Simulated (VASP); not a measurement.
# NaTl (Fm-3m) in VASP: notebook, part 2 of 2

VASP 6.6.1. Earlier steps stand in the parts before.

## Step 3: Single point, PBEsol (B replaced by Sc, lengths x 1.206, strained and moved within the space group)

INCAR

```
SYSTEM = NaSc
PREC = Accurate
ENCUT = 520
EDIFF = 1E-7
ISMEAR = 0
SIGMA = 0.1
LREAL = .False.
LASPH = .True.
NELM = 60
ALGO = Normal
ISIF = 2
LWAVE = .False.
LCHARG = .True.
GGA = PS
LELF = .True.
LVHAR = .True.
NBANDS = 16
```

KPOINTS

```
regular mesh
0
Gamma
  6 6 6
  0 0 0
```

POSCAR

```
NaSc
1.0
    0.0000000000      3.1989333487      3.1989333487
    3.1989333487      0.0000000000      3.1989333487
    3.1989333487      3.1989333487      0.0000000000
Na Sc
1 1
Direct
    0.0000000000      0.0000000000      0.0000000000
    0.5000000000      0.5000000000      0.5000000000
```

Potentials or basis: VASP PAW PBE potentials, release 64 (Na_pv, Sc_sv).

On the command line:

```sh
$ cat potpaw_PBE.64/Na_pv/POTCAR potpaw_PBE.64/Sc_sv/POTCAR > POTCAR
$ mpirun -np 1 vasp_std > vasp.out
```

OUTCAR:

```text
SYSTEM = NaSc
   PREC = Accurate
   ENCUT = 520
   EDIFF = 1E-7
   ISMEAR = 0
   LREAL = .False.
   LASPH = .True.
   NELM = 60
   ISIF = 2
   GGA = PS

 ion  position               nearest neighbor table
   1  0.000  0.000  0.000-
   2  0.500  0.500  0.500-

  LATTYP: Found a face centered cubic cell.
 ALAT       =     6.3978666974

  Lattice vectors:

 A1 = (   0.0000000000,   3.1989333487,   3.1989333487)
[... 478 lines left out ...]
     15       3.7674      0.00000
     16       4.3964      0.00000

------------------------ aborting loop because EDIFF is reached ----------------------------------------

  FORCE on cell =-STRESS in cart. coord.  units (eV):
  Direction    XX          YY          ZZ          XY          YZ          ZX
  --------------------------------------------------------------------------------------
  -------------------------------------------------------------------------------------
  Total       -1.1609156     -1.1609156     -1.1609156      0.0000000     -0.0000000      0.0000000
  in kB      -28.4096352    -28.4096352    -28.4096352      0.0000000     -0.0000000      0.0000000
  external PRESSURE =     -28.4096352 kB  Pullay stress =       0.0000000 kB

 VOLUME and BASIS-vectors are now :
 -----------------------------------------------------------------------------
  energy-cutoff  :      520.00
  volume of cell :       65.47
      direct lattice vectors                 reciprocal lattice vectors
     0.000000000  3.198933349  3.198933349    -0.156302100  0.156302100  0.156302100
     3.198933349  0.000000000  3.198933349     0.156302100 -0.156302100  0.156302100
     3.198933349  3.198933349  0.000000000     0.156302100  0.156302100 -0.156302100

 POSITION                                       TOTAL-FORCE (eV/Angst)
 -----------------------------------------------------------------------------------
      0.00000      0.00000      0.00000         0.000000     -0.000000     -0.000000
      3.19893      3.19893      3.19893        -0.000000      0.000000      0.000000
 -----------------------------------------------------------------------------------
    total drift:                                0.000000      0.000000      0.000000

  FREE ENERGIE OF THE ION-ELECTRON SYSTEM (eV)
  ---------------------------------------------------
  free  energy   TOTEN  =        -6.0301485294 eV

  energy  without entropy=       -6.0068229312  energy(sigma->0) =       -6.01848573
```

It took 15 s on 1 thread of Intel Xeon 6975P-C (Granite Rapids), shared host; peak memory 0.2 GiB.

What came out:

```
Free energy            : -6.0301 eV
Pressure               : -2.8 GPa
Band gap on the k mesh : none (metal or under the smearing width)
```

Caveat: the PAW data sets were made with another functional, which shifts forces and pressure a little.

## Step 4: Single point, PBEsol (strained and moved within the space group)

INCAR

```
SYSTEM = NaB
PREC     = Accurate       ! precision mode
ENCUT    = 520            ! plane-wave cutoff, eV
EDIFF    = 1E-6           ! SCF threshold, eV
ISMEAR   = 0              ! smearing method
SIGMA    = 0.1            ! smearing width, eV
LREAL    = .False.        ! projectors in reciprocal space
LASPH    = .True.         ! aspherical terms in the spheres
NELM     = 80             ! most SCF steps
ALGO     = Normal         ! electronic algorithm
ISIF     = 2              ! what is computed and relaxed
LWAVE    = .False.        ! write WAVECAR
LCHARG   = .False.        ! write CHGCAR
GGA      = PS             ! functional
NBANDS   = 12             ! bands
```

KPOINTS

```
regular mesh
0
Gamma
  14 14 14
  0 0 0
```

POSCAR

```
NaB
1.0
    0.0000000000      2.5829286869      2.5829286869
    2.5829286869      0.0000000000      2.5829286869
    2.5829286869      2.5829286869      0.0000000000
Na B
1 1
Direct
    0.0000000000      0.0000000000      0.0000000000
    0.5000000000      0.5000000000      0.5000000000
```

Potentials or basis: VASP PAW PBE potentials, release 64 (Na_pv, B).

On the command line:

```sh
$ cat potpaw_PBE.64/Na_pv/POTCAR potpaw_PBE.64/B/POTCAR > POTCAR
$ mpirun -np 1 vasp_std > vasp.out
```

It took 15 s on 1 thread of Intel Xeon 6975P-C (Granite Rapids), shared host; peak memory 0.17 GiB.

It converged, with:

- Free energy: -4.5590 eV
- Pressure: 2.7 GPa
- Band gap on the k mesh: none (metal or under the smearing width)

Levels at points of the mesh, in eV from the Fermi level:
| k point | band 3 | band 4 | band 5 | band 6 | band 7 | band 8 |
| --- | --- | --- | --- | --- | --- | --- |
| (0.00, 0.00, 0.00) | -22.74 | -7.52 | 2.69 | 2.69 | 2.69 | 8.66 |
| (0.50, 0.00, 0.00) | -22.75 | -5.25 | -2.19 | 1.95 | 1.95 | 7.59 |
| (0.50, 0.50, 0.00) | -22.77 | -4.67 | -1.64 | 1.10 | 1.10 | 6.09 |

Caveat: the PAW data sets were made with another functional, which shifts forces and pressure a little.

## Step 5: The runs side by side

| potentials or basis | cell | k mesh | gap on the mesh (eV) | pressure (GPa) |
| --- | --- | --- | --- | --- |
| VASP PAW PBE potentials, release 64 (Na_pv, Tl_d) | B replaced by Tl, lengths x 1.146, strained and moved within the space group | 12 × 12 × 12 | none | 1.3 |
| VASP PAW PBE potentials, release 64 (Na_pv, Sc_sv) | B replaced by Sc, lengths x 1.206, strained and moved within the space group | 6 × 6 × 6 | none | -2.8 |
| VASP PAW PBE potentials, release 64 (Na_pv, B) | strained and moved within the space group | 14 × 14 × 14 | none | 2.7 |

Alike in all rows: task single point; level PBEsol; no spin polarisation; cutoff (eV) 520; smearing gaussian 0.1 eV.

Caveats: the PAW data sets were made with another functional, which shifts forces and pressure a little.

Absolute energies hang on the potentials; compare differences alone.
